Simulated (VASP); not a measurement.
# HfRu (Pm-3m) in VASP: notebook

Runs on HfRu. Level: r2SCAN. Tasks: single point.

Program: VASP 6.6.1. These are calculated values, not measurements. Logs are shortened: lines on timing, memory, paths and dates and some standing lists are left out, and cuts for length are marked.

### 1 The cell of the first run

Symmetry: Pm-3m, No. 221, cubic system. The conventional cell has a = 3.263 Å, b = 3.263 Å, c = 3.263 Å, α = 90.00°, β = 90.00°, γ = 90.00°. Within 3.7 Å of Hf (site symmetry m-3m) lie 8 Ru at 2.83 Å and 6 Hf at 3.26 Å. Within 3.7 Å of Ru (site symmetry m-3m) lie 8 Hf at 2.83 Å and 6 Ru at 3.26 Å.

### 2 Single point, r2SCAN (volume scaled by 1.03)

Input file POSCAR:

```
HfRu
1.0
    3.2627582350      0.0000000000      0.0000000000
    0.0000000000      3.2627582350      0.0000000000
    0.0000000000      0.0000000000      3.2627582350
Hf Ru
1 1
Direct
    0.0000000000      0.0000000000      0.0000000000
    0.5000000000      0.5000000000      0.5000000000
```

Input file INCAR.step1:

```
  ALGO = Normal
  EDIFF = 1E-4
  ENCUT = 520
  GGA = PE
  ISMEAR = 0
  LASPH = True
  LCHARG = False
  LREAL = False
  LWAVE = True
  NBANDS = 19
  NELM = 60
  PREC = Accurate
  SIGMA = 0.1
```

Input file INCAR.step2:

```
  ALGO = Normal
  EDIFF = 1E-6
  ENCUT = 520
  ISIF = 2
  ISMEAR = 0
  ISTART = 1
  LASPH = True
  LCHARG = False
  LMIXTAU = True
  LREAL = False
  LWAVE = False
  METAGGA = R2SCAN
  NBANDS = 19
  NELM = 60
  PREC = Accurate
  SIGMA = 0.1
```

Input file KPOINTS:

```
k-points
0
Gamma
  14 14 14
```

Potentials or basis: VASP PAW PBE potentials, release 64 (Hf_pv, Ru_pv).

Started as:

```sh
$ cat potpaw_PBE.64/Hf_pv/POTCAR potpaw_PBE.64/Ru_pv/POTCAR > POTCAR
$ cp INCAR.step1 INCAR
$ mpirun -np 1 vasp_std > vasp.out
$ cp INCAR.step2 INCAR
$ mpirun -np 1 vasp_std > vasp.out
```

OUTCAR:

```text
EDIFF = 1E-6
   ENCUT = 520
   ISIF = 2
   ISMEAR = 0
   ISTART = 1
   LASPH = True
   LREAL = False
   METAGGA = R2SCAN
   NELM = 60
   PREC = Accurate

 ion  position               nearest neighbor table
   1  0.000  0.000  0.000-   2 2.83   2 2.83   2 2.83   2 2.83   2 2.83   2 2.83   2 2.83   2 2.83

   2  0.500  0.500  0.500-   1 2.83   1 2.83   1 2.83   1 2.83   1 2.83   1 2.83   1 2.83   1 2.83

  LATTYP: Found a simple cubic cell.
 ALAT       =     3.2627582350

  Lattice vectors:

 A1 = (   3.2627582350,   0.0000000000,   0.0000000000)
 A2 = (   0.0000000000,   3.2627582350,   0.0000000000)
 A3 = (   0.0000000000,   0.0000000000,   3.2627582350)

Analysis of symmetry for initial positions (statically):
=====================================================================
 Subroutine PRICEL returns:
 Original cell was already a primitive cell.

 Routine SETGRP: Setting up the symmetry group for a
 simple cubic supercell.

 Subroutine GETGRP returns: Found 48 space group operations
 (whereof 48 operations were pure point group operations)
 out of a pool of 48 trial point group operations.

The static configuration has the point symmetry O_h .

Analysis of symmetry for dynamics (positions and initial velocities):
=====================================================================
 Subroutine PRICEL returns:
 Original cell was already a primitive cell.

 Routine SETGRP: Setting up the symmetry group for a
 simple cubic supercell.

 Subroutine GETGRP returns: Found 48 space group operations
 (whereof 48 operations were pure point group operations)
 out of a pool of 48 trial point group operations.

The dynamic configuration has the point symmetry O_h .

 Subroutine INISYM returns: Found 48 space group operations
 (whereof 48 operations are pure point group operations),
 and found     1 'primitive' translations

----------------------------------------------------------------------------------------

                                     Primitive cell

  volume of cell :      34.7340

  direct lattice vectors                    reciprocal lattice vectors
     3.262758235  0.000000000  0.000000000     0.306489151  0.000000000  0.000000000
     0.000000000  3.262758235  0.000000000     0.000000000  0.306489151  0.000000000
     0.000000000  0.000000000  3.262758235     0.000000000  0.000000000  0.306489151

  length of vectors
     3.262758235  3.262758235  3.262758235     0.306489151  0.306489151  0.306489151

  position of ions in fractional coordinates (direct lattice)
     0.000000000  0.000000000  0.000000000
     0.500000000  0.500000000  0.500000000

  ion indices of the primitive-cell ions
   primitive index   ion index
                 1           1
                 2           2

----------------------------------------------------------------------------------------

 KPOINTS: k-points

Automatic generation of k-mesh.
 Grid dimensions read from file:
 generate k-points for:   14   14   14

 Generating k-lattice:

  Cartesian coordinates                     Fractional coordinates (reciprocal lattice)
     0.021892082  0.000000000  0.000000000     0.071428571  0.000000000  0.000000000
     0.000000000  0.021892082  0.000000000     0.000000000  0.071428571  0.000000000
     0.000000000  0.000000000  0.021892082     0.000000000  0.000000000  0.071428571

  Length of vectors
     0.021892082  0.021892082  0.021892082

  Shift w.r.t. Gamma in fractional coordinates (k-lattice)
     0.000000000  0.000000000  0.000000000

 Subroutine IBZKPT returns following result:
 ===========================================

 Found    120 irreducible k-points:

 Following reciprocal coordinates:
            Coordinates               Weight
  0.000000  0.000000  0.000000      1.000000
  0.071429  0.000000  0.000000      6.000000
  0.142857  0.000000  0.000000      6.000000
  0.214286  0.000000  0.000000      6.000000
  0.285714  0.000000  0.000000      6.000000
  0.357143  0.000000  0.000000      6.000000
[... 16 lines left out ...]
  0.285714  0.214286  0.000000     24.000000
  0.357143  0.214286  0.000000     24.000000
 [... further k-points ...]
   k-points           NKPTS =    120   k-points in BZ     NKDIM =    120   number of bands    NBANDS=     19
   number of dos      NEDOS =    301   number of ions     NIONS =      2
   total plane-waves  NPLWV =  13824
   dimension x,y,z NGX =    24 NGY =   24 NGZ =   24
   dimension x,y,z NGXF=    48 NGYF=   48 NGZF=   48
   ions per type =               1   1
   NGX,Y,Z   is equivalent  to a cutoff of  12.23, 12.23, 12.23 a.u.
   NGXF,Y,Z  is equivalent  to a cutoff of  24.46, 24.46, 24.46 a.u.
 SYSTEM =  unknown system
   PREC   = accura    normal or accurate (medium, high low for compatibility)
   ISTART =      1    job   : 0-new  1-cont  2-samecut
   ICHARG =      0    charge: 1-file 2-atom 10-const
   ISPIN  =      1    spin polarized calculation?
   LNONCOLLINEAR =      F non collinear calculations
   LSORBIT =      F    spin-orbit coupling
   LASPH  =      T    aspherical Exc in radial PAW
   ENCUT  =  520.0 eV  38.22 Ry    6.18 a.u.   6.07  6.07  6.07*2*pi/ulx,y,z
   NELM   =     60;   NELMIN=  2; NELMDL=  0     # of ELM steps
   EDIFF  = 0.1E-05   stopping-criterion for ELM
   LREAL  =      F    real-space projection
   EDIFFG = 0.1E-04   stopping-criterion for IOM
   NSW    =      0    number of steps for IOM
   IBRION =     -1    ionic relax: 0-MD 1-quasi-New 2-CG
   NFREE  =      0    steps in history (QN), initial steepest desc. (CG)
   ISIF   =      2    stress and relaxation
   ISYM   =      2    0-nonsym 1-usesym 2-fastsym
   POTIM  = 0.5000    time-step for ionic-motion
   TEBEG  =    0.0;   TEEND  =   0.0 temperature during run
   PSTRESS=    0.0 pullay stress
   NELECT =      24.0000    total number of electrons
   NUPDOWN=      -1.0000    fix difference up-down
   EMIN   =  10.00;   EMAX   =-10.00  energy-range for DOS
   EFERMI =   0.00;   METHOD = LEGACY
   ISMEAR =     0;   SIGMA  =   0.10  broadening in eV -4-tet -1-fermi 0-gaus
   EFERMI_NEDOS =   21; number of points for ismear=-14 and -15
   IALGO  =     38    algorithm
   IMIX   =      4    mixing-type and parameters
     AMIX     =   0.40;   BMIX     =  1.00
     AMIX_MAG =   1.60;   BMIX_MAG =  1.00
  volume/ion in A,a.u.               =      17.37       117.20
  Fermi-wavevector in a.u.,A,eV,Ry     =   1.447306  2.735012 28.500049  2.094695
  Thomas-Fermi vector in A             =   2.565276
   LORBIT       =      0    0 simple, 1 ext, 2 COOP (PROOUT), +10 PAW based schemes
   METAGGA = R2SCAN    functional components
   LHFCALC =     F    Hartree Fock is set to
   AEXX    =    0.0000 exact exchange contribution
   IVDW    =     0    specifies the selected vdW correction
   LEPSILON=     F    determine dielectric tensor
   LRPA    =     F    only Hartree local field effects (RPA)
 non-spin polarized calculation
 Gauss-broadening in eV      SIGMA  =   0.10
  energy-cutoff  :      520.00
  volume of cell :       34.73
 maximum number of plane-waves:       968
   NGX = 13   NGY = 13   NGZ = 13

 number of electron      24.0000010 magnetization

 Free energy of the ion-electron system (eV)
  ---------------------------------------------------
  ext. energy  EPLUGINS =         0.00000000
  ---------------------------------------------------
  free energy    TOTEN  =       -72.35920293 eV

  energy without entropy =      -72.35794537  energy(sigma->0) =      -72.35857415

 E-fermi :   8.2091     XC(G=0): -13.6282

 val. band max:        8.1637826619   @ k =   0.3571   0.0000   0.0000
 cond. band min:       8.2561201939   @ k =   0.5000   0.4286   0.1429
 fundamental gap:      0.0923375321
 Fermi energy:         8.2090906110

 k-point     1 :       0.0000    0.0000    0.0000
  band No.  band energies     occupation
      1     -35.8265      2.00000
      2     -35.8265      2.00000
      3     -35.8265      2.00000
      4     -23.6097      2.00000
      5     -23.6097      2.00000
      6     -23.6097      2.00000
[... 11 lines left out ...]
     18      16.6962      0.00000
     19      16.6962      0.00000

 k-point     2 :       0.0714    0.0000    0.0000
  band No.  band energies     occupation
      1     -35.8305      2.00000
      2     -35.8259      2.00000
      3     -35.8259      2.00000
      4     -23.6285      2.00000
      5     -23.6092      2.00000
      6     -23.6092      2.00000
[... 11 lines left out ...]
     18      16.3528      0.00000
     19      17.2995      0.00000

 k-point     3 :       0.1429    0.0000    0.0000
  band No.  band energies     occupation
      1     -35.8418      2.00000
      2     -35.8243      2.00000
      3     -35.8243      2.00000
      4     -23.6808      2.00000
      5     -23.6079      2.00000
      6     -23.6079      2.00000
[... 11 lines left out ...]
     18      15.5419      0.00000
     19      17.3663      0.00000

 k-point     4 :       0.2143    0.0000    0.0000
  band No.  band energies     occupation
      1     -35.8580      2.00000
      2     -35.8220      2.00000
      3     -35.8220      2.00000
      4     -23.7555      2.00000
      5     -23.6059      2.00000
      6     -23.6059      2.00000
[... 11 lines left out ...]
     18      14.6809      0.00000
     19      17.3664      0.00000

 k-point     5 :       0.2857    0.0000    0.0000
  band No.  band energies     occupation
      1     -35.8759      2.00000
      2     -35.8193      2.00000
      3     -35.8193      2.00000
      4     -23.8372      2.00000
      5     -23.6038      2.00000
      6     -23.6038      2.00000
[... 11 lines left out ...]
     18      14.1591      0.00000
     19      17.3664      0.00000
[... 334 lines left out ...]
      2     -35.8329      2.00000
      3     -35.8132      2.00000
      4     -23.9618      2.00000
      5     -23.6570      2.00000
      6     -23.5932      2.00000
[... 11 lines left out ...]
     18      14.5799      0.00000
     19      17.3662      0.00000

 k-point    22 :       0.2143    0.2143    0.0000
  band No.  band energies     occupation
      1     -35.8590      2.00000
      2     -35.8524      2.00000
      3     -35.8179      2.00000
      4     -23.7572      2.00000
      5     -23.7236      2.00000
      6     -23.5981      2.00000
[... 11 lines left out ...]
     18      16.0206      0.00000
     19      17.3658      0.00000

 k-point    23 :       0.2857    0.2143    0.0000
  band No.  band energies     occupation
      1     -35.8755      2.00000
      2     -35.8539      2.00000
      3     -35.8156      2.00000
      4     -23.8191      2.00000
      5     -23.7286      2.00000
      6     -23.5937      2.00000
[... 11 lines left out ...]
     18      15.4628      0.00000
     19      17.3658      0.00000

 k-point    24 :       0.3571    0.2143    0.0000
  band No.  band energies     occupation
      1     -35.8924      2.00000
      2     -35.8530      2.00000
      3     -35.8135      2.00000
      4     -23.8842      2.00000
      5     -23.7230      2.00000
      6     -23.5896      2.00000
[... 11 lines left out ...]
     18      14.9070      0.00000
     19      17.3660      0.00000

 [... further k-points ...]

------------------------ aborting loop because EDIFF is reached ----------------------------------------

  FORCE on cell =-STRESS in cart. coord.  units (eV):
  Direction    XX          YY          ZZ          XY          YZ          ZX
  --------------------------------------------------------------------------------------
  -------------------------------------------------------------------------------------
  Total       -1.4706164     -1.4706164     -1.4706164     -0.0000000      0.0000000     -0.0000000
  in kB      -67.8352318    -67.8352318    -67.8352318     -0.0000000      0.0000000     -0.0000000
  external PRESSURE =     -67.8352318 kB  Pullay stress =       0.0000000 kB

 VOLUME and BASIS-vectors are now :
 -----------------------------------------------------------------------------
  energy-cutoff  :      520.00
  volume of cell :       34.73
      direct lattice vectors                 reciprocal lattice vectors
     3.262758235  0.000000000  0.000000000     0.306489151  0.000000000  0.000000000
     0.000000000  3.262758235  0.000000000     0.000000000  0.306489151  0.000000000
     0.000000000  0.000000000  3.262758235     0.000000000  0.000000000  0.306489151

 POSITION                                       TOTAL-FORCE (eV/Angst)
 -----------------------------------------------------------------------------------
      0.00000      0.00000      0.00000         0.000000      0.000000      0.000000
      1.63138      1.63138      1.63138         0.000000      0.000000      0.000000
 -----------------------------------------------------------------------------------
    total drift:                                0.000000      0.000000     -0.000000

  FREE ENERGIE OF THE ION-ELECTRON SYSTEM (eV)
  ---------------------------------------------------
  free  energy   TOTEN  =       -72.3592029303 eV

  energy  without entropy=      -72.3579453660  energy(sigma->0) =      -72.35857415
```

Run time: 84 s. Hardware: 1 thread of Intel Xeon 6975P-C (Granite Rapids), shared host; peak memory 0.2 GiB.

Results:

```yaml
Free_energy: -72.3592 eV
Pressure: -6.8 GPa
Band_gap_on_the_k_mesh: zero (band 12 reaches 9.01 eV, above the bottom of band 13 at 7.43 eV)
```

Levels at points of the mesh, in eV from the Fermi level:
| k point | band 8 | band 9 | band 10 | band 11 | band 12 | band 13 | band 14 | band 15 | band 16 | band 17 |
| --- | --- | --- | --- | --- | --- | --- | --- | --- | --- | --- |
| (0.00, 0.00, 0.00) | -4.95 | -4.95 | -1.76 | -1.76 | -1.76 | 2.24 | 2.24 | 5.69 | 5.69 | 5.69 |
| (0.50, 0.00, 0.00) | -4.22 | -3.25 | -1.98 | -1.98 | -1.09 | -0.78 | 1.14 | 1.56 | 1.56 | 4.27 |
| (0.50, 0.50, 0.00) | -5.11 | -3.27 | -3.27 | 0.09 | 0.80 | 0.94 | 0.94 | 2.89 | 5.61 | 5.61 |
| (0.50, 0.50, 0.50) | -3.25 | -3.25 | -1.87 | -1.87 | -1.87 | 0.16 | 0.16 | 6.37 | 6.37 | 7.08 |

Caveat: the PAW data sets were made with another functional, which shifts forces and pressure a little; spin-orbit coupling is left out, which moves the levels of the heavy elements.

[end of part 1 of 2]
